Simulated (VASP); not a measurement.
# TaBe12 (I4/mmm) in VASP: electric field gradients with r2SCAN

Aim: the electric field gradients of TaBe12 with r2SCAN.

All numbers are computed with VASP 6.6.1; they aren't measurements. Logs are shortened: lines on timing, memory, paths and dates and some standing lists are left out, and cuts for length are marked.

## (1) The cell of the first run

Symmetry: I4/mmm, No. 139, tetragonal system. The conventional cell has a = 7.306 Å, b = 7.306 Å, c = 4.208 Å, α = 90.00°, β = 90.00°, γ = 90.00°. Ta (site symmetry 4/mmm) has 20 Be at 2.57 to 2.79 Å within 3.4 Å. Be (site symmetry m2m) has 13 Be at 2.17 to 2.60 Å and 1 Ta at 2.57 Å within 2.9 Å. Be (site symmetry 2/m) has 10 Be at 2.10 to 2.24 Å and 2 Ta at 2.79 Å within 2.8 Å. Be (site symmetry m2m) has 10 Be at 2.12 to 2.34 Å and 2 Ta at 2.63 Å within 2.8 Å.

## (2) Electric field gradients, r2SCAN

File POSCAR:

```
TaBe12
1.0
   -3.6531698188      3.6531698188      2.1042365008
    3.6531698188     -3.6531698188      2.1042365008
    3.6531698188      3.6531698188     -2.1042365008
Ta Be
1 12
Direct
    0.0000000000      0.0000000000      0.0000000000
    0.0000000000      0.6482000900      0.6482000900
    0.5000000000      0.5000000000      0.5000000000
    0.3517999100      0.0000000000      0.3517999100
    0.5000000000      0.7153226100      0.2153226100
    0.0000000000      0.3517999100      0.3517999100
    0.0000000000      0.5000000000      0.0000000000
    0.6482000900      0.0000000000      0.6482000900
    0.7153226100      0.5000000000      0.2153226100
    0.5000000000      0.2846773900      0.7846773900
    0.5000000000      0.0000000000      0.0000000000
    0.2846773900      0.5000000000      0.7846773900
    0.0000000000      0.0000000000      0.5000000000
```

File INCAR.step1:

```
  PREC = Accurate
  ENCUT = 520
  ISMEAR = -1
  SIGMA = 0.05
  LREAL = F
  LASPH = T
  NELM = 100
  NBANDS = 30
  GGA = PE
  ALGO = Normal
  EDIFF = 1E-4
  LWAVE = T
  LCHARG = F
```

File INCAR.step2:

```
  PREC = Accurate
  ENCUT = 520
  EDIFF = 1E-8
  ISMEAR = -1
  SIGMA = 0.05
  LREAL = F
  LASPH = T
  NELM = 100
  ALGO = Normal
  ISIF = 2
  LWAVE = F
  LCHARG = F
  METAGGA = R2SCAN
  LMIXTAU = T
  LEFG = T
  NBANDS = 30
  ISTART = 1
```

File KPOINTS:

```
regular mesh
0
Gamma
  9 9 9
```

Potentials or basis: VASP PAW PBE potentials, release 64 (Ta_pv, Be).

Command:

```console
$ cat potpaw_PBE.64/Ta_pv/POTCAR potpaw_PBE.64/Be/POTCAR > POTCAR
$ cp INCAR.step1 INCAR
$ mpirun -np 1 vasp_std > vasp.out
$ cp INCAR.step2 INCAR
$ mpirun -np 1 vasp_std > vasp.out
```

OUTCAR:

```text
PREC = Accurate
   ENCUT = 520
   EDIFF = 1E-8
   ISMEAR = -1
   LREAL = F
   LASPH = T
   NELM = 100
   ISIF = 2
   METAGGA = R2SCAN
   ISTART = 1

 ion  position               nearest neighbor table
   1  0.000  0.000  0.000-   2 2.57   4 2.57   6 2.57   8 2.57   9 2.63   5 2.63  10 2.63  12 2.63
                             9 2.63   5 2.63  10 2.63  12 2.63  13 2.79   7 2.79   7 2.79  11 2.79
   2  0.000  0.648  0.648-   6 2.17   7 2.24  11 2.24  13 2.24   3 2.24  10 2.33  10 2.33  12 2.34
                             9 2.34   1 2.57
   3  0.500  0.500  0.500-  13 2.10  13 2.10  10 2.12  12 2.12   5 2.12   9 2.12   8 2.24   4 2.24
                             6 2.24   2 2.24   1 2.79   1 2.79
   4  0.352  0.000  0.352-   8 2.17   3 2.24  11 2.24  13 2.24   7 2.24   9 2.33   9 2.33   5 2.34
                            10 2.34   1 2.57
   5  0.500  0.715  0.215-   3 2.12  11 2.12  13 2.12   7 2.12   9 2.22  12 2.22   6 2.33   6 2.33
                             4 2.34   8 2.34   1 2.63   1 2.63
   6  0.000  0.352  0.352-   2 2.17   3 2.24   7 2.24  13 2.24  11 2.24   5 2.33   5 2.33  12 2.34
                             9 2.34   1 2.57
   7  0.000  0.500  0.000-  11 2.10  11 2.10   5 2.12  12 2.12  10 2.12   9 2.12   6 2.24   8 2.24
                             4 2.24   2 2.24   1 2.79   1 2.79
   8  0.648  0.000  0.648-   4 2.17   7 2.24  11 2.24  13 2.24   3 2.24  12 2.33  12 2.33   5 2.34
                            10 2.34   1 2.57
   9  0.715  0.500  0.215-   3 2.12   7 2.12  13 2.12  11 2.12   5 2.22  10 2.22   4 2.33   4 2.33
                             6 2.34   2 2.34   1 2.63   1 2.63
  10  0.500  0.285  0.785-   3 2.12   7 2.12  11 2.12  13 2.12  12 2.22   9 2.22   2 2.33   2 2.33
                             8 2.34   4 2.34   1 2.63   1 2.63
  11  0.500  0.000  0.000-   7 2.10   7 2.10   9 2.12  10 2.12  12 2.12   5 2.12   4 2.24   8 2.24
                             2 2.24   6 2.24   1 2.79   1 2.79
  12  0.285  0.500  0.785-   3 2.12   7 2.12  11 2.12  13 2.12   5 2.22  10 2.22   8 2.33   8 2.33
                             2 2.34   6 2.34   1 2.63   1 2.63
  13  0.000  0.000  0.500-   3 2.10   3 2.10  12 2.12   9 2.12   5 2.12  10 2.12   4 2.24   6 2.24
                             8 2.24   2 2.24   1 2.79   1 2.79

  LATTYP: Found a body centered tetragonal cell.
 ALAT       =     7.3063396376
 C/A-ratio  =     0.5760029249

  Lattice vectors:

 A1 = (  -3.6531698188,   3.6531698188,   2.1042365008)
 A2 = (   3.6531698188,  -3.6531698188,   2.1042365008)
 A3 = (   3.6531698188,   3.6531698188,  -2.1042365008)

Analysis of symmetry for initial positions (statically):
=====================================================================
 Subroutine PRICEL returns:
 Original cell was already a primitive cell.

 Routine SETGRP: Setting up the symmetry group for a
 body centered tetragonal supercell.

 Subroutine GETGRP returns: Found 16 space group operations
[... 990 lines left out ...]
      0.00000      2.57037      0.00000         0.000000      0.034475      0.000000
      1.57322      0.00000      2.10424         0.024679     -0.000000      0.000000
      2.57037      0.00000      0.00000         0.034475      0.000000      0.000000
      1.82658     -1.82658      1.05212         0.000000     -0.000000     -0.000000
      0.00000      4.73597      0.00000        -0.000000     -0.034475     -0.000000
      0.00000      1.57322      2.10424         0.000000      0.024679      0.000000
      2.07995      3.65317      0.00000        -0.024679     -0.000000     -0.000000
     -1.82658      1.82658      1.05212         0.000000     -0.000000     -0.000000
      3.65317      2.07995      0.00000         0.000000     -0.024679     -0.000000
      1.82658      1.82658     -1.05212         0.000000     -0.000000     -0.000000
 -----------------------------------------------------------------------------------
    total drift:                               -0.000000      0.000000      0.000000

  FREE ENERGIE OF THE ION-ELECTRON SYSTEM (eV)
  ---------------------------------------------------
  free  energy   TOTEN  =      -102.6313156501 eV

  energy  without entropy=     -102.6085981014  energy(sigma->0) =     -102.61995688

 Electric field gradients (V/A^2)
---------------------------------------------------------------------
 ion       V_xx      V_yy      V_zz      V_xy      V_xz      V_yz
---------------------------------------------------------------------
   1      26.828    26.828   -53.655     0.000     0.000     0.000
   2      -2.236    -0.906     3.141     0.000     0.000     0.000
   3       0.656     0.656    -1.313    -1.202     0.255     0.255
   4      -0.906    -2.236     3.141     0.000     0.000     0.000
   5       2.369    -0.611    -1.758    -0.000    -0.000    -0.000
   6      -2.236    -0.906     3.141     0.000     0.000     0.000
   7       0.656     0.656    -1.313     1.201     0.254    -0.255
   8      -0.906    -2.236     3.141     0.000     0.000     0.000
   9      -0.611     2.369    -1.758    -0.000    -0.000    -0.000
  10       2.369    -0.611    -1.758    -0.000    -0.000    -0.000
  11       0.656     0.656    -1.313     1.201    -0.255     0.254
  12      -0.611     2.369    -1.758    -0.000    -0.000    -0.000
  13       0.656     0.656    -1.313    -1.202    -0.255    -0.255
---------------------------------------------------------------------

 Electric field gradients after diagonalization (V/A^2)
 (convention: |V_zz| > |V_xx| > |V_yy|)
----------------------------------------------------------------------
 ion       V_xx      V_yy      V_zz     asymmetry (V_yy - V_xx)/ V_zz
----------------------------------------------------------------------
   1      26.828    26.827   -53.655       0.000
   2      -2.236    -0.906     3.141       0.423
   3      -1.455    -0.403     1.858       0.566
   4      -2.236    -0.906     3.141       0.423
   5      -1.758    -0.611     2.369       0.484
   6      -2.236    -0.906     3.141       0.423
   7      -1.455    -0.403     1.858       0.567
   8      -2.236    -0.906     3.141       0.423
   9      -1.758    -0.611     2.369       0.484
  10      -1.758    -0.611     2.369       0.484
  11      -1.455    -0.403     1.858       0.567
  12      -1.758    -0.611     2.369       0.484
  13      -1.455    -0.403     1.858       0.566
----------------------------------------------------------------------

           NMR quadrupolar parameters

 Cq : quadrupolar parameter    Cq=e*Q*V_zz/h
 eta: asymmetry parameters     (V_yy - V_xx)/ V_zz
 Q  : nuclear electric quadrupole moment in mb (millibarn)
----------------------------------------------------------------------
 ion       Cq(MHz)       eta       Q (mb)
----------------------------------------------------------------------
   1      -0.130       0.000       1.000
   2       0.008       0.423       1.000
   3       0.004       0.566       1.000
   4       0.008       0.423       1.000
   5       0.006       0.484       1.000
   6       0.008       0.423       1.000
   7       0.004       0.567       1.000
   8       0.008       0.423       1.000
   9       0.006       0.484       1.000
  10       0.006       0.484       1.000
  11       0.004       0.567       1.000
  12       0.006       0.484       1.000
  13       0.004       0.566       1.000
----------------------------------------------------------------------
```

OUTCAR.step1:

```text
PREC = Accurate
   ENCUT = 520
   ISMEAR = -1
   LREAL = F
   LASPH = T
[... 1047 lines left out ...]
      2.07995      3.65317      0.00000        -0.047050      0.000000      0.000000
     -1.82658      1.82658      1.05212        -0.000000      0.000000      0.000000
      3.65317      2.07995      0.00000        -0.000000     -0.047050      0.000000
      1.82658      1.82658     -1.05212        -0.000000      0.000000      0.000000
 -----------------------------------------------------------------------------------
    total drift:                               -0.000000      0.000000      0.000000

  FREE ENERGIE OF THE ION-ELECTRON SYSTEM (eV)
  ---------------------------------------------------
  free  energy   TOTEN  =       -58.8160773380 eV

  energy  without entropy=      -58.7912284848  energy(sigma->0) =      -58.80365291
```

Wall time 19 min (1 thread of Intel Xeon Platinum 8259CL at 2.50GHz (Skylake/Cascade Lake), shared host); peak memory 0.42 GiB.

What came out:

```
Free energy                             : -102.6313 eV
Pressure                                : -0.3 GPa
Largest force                           : 0.034 eV/Å
Band gap on the k mesh                  : zero (an odd number of electrons rules out a gap without spin polarisation)
Largest electric field gradient by atom : Ta -53.7; Be +3.1, +1.9, +2.4 (each value once) V/Å²
```

Forces in eV/Å, atoms in the order of the input:
```
Ta   0.000  0.000  0.000
Be  -0.034  0.000  0.000
Be   0.000  0.000  0.000
Be   0.000  0.034  0.000
Be   0.025  0.000  0.000
Be   0.034  0.000  0.000
Be   0.000  0.000  0.000
Be   0.000 -0.034  0.000
Be   0.000  0.025  0.000
Be  -0.025  0.000  0.000
Be   0.000  0.000  0.000
Be   0.000 -0.025  0.000
Be   0.000  0.000  0.000
```

Electric field gradients, principal values (V/Å²):
| atom | least | middle | greatest (by size) |
| --- | --- | --- | --- |
| 1 Ta | 26.827 | 26.828 | -53.655 |
| 2 Be | -0.906 | -2.236 | 3.141 |
| 3 Be | -0.403 | -1.455 | 1.858 |
| 4 Be | -0.906 | -2.236 | 3.141 |
| 5 Be | -0.611 | -1.758 | 2.369 |
| 6 Be | -0.906 | -2.236 | 3.141 |
| 7 Be | -0.403 | -1.455 | 1.858 |
| 8 Be | -0.906 | -2.236 | 3.141 |
| 9 Be | -0.611 | -1.758 | 2.369 |
| 10 Be | -0.611 | -1.758 | 2.369 |
| 11 Be | -0.403 | -1.455 | 1.858 |
| 12 Be | -0.611 | -1.758 | 2.369 |
| 13 Be | -0.403 | -1.455 | 1.858 |

Caveat: without QUAD_EFG the Cq values of the log hold for a quadrupole moment of 1 mb, not for the nuclei; the PAW data sets were made with another functional, which shifts forces and pressure a little; spin-orbit coupling is left out, which moves the levels of the heavy elements.
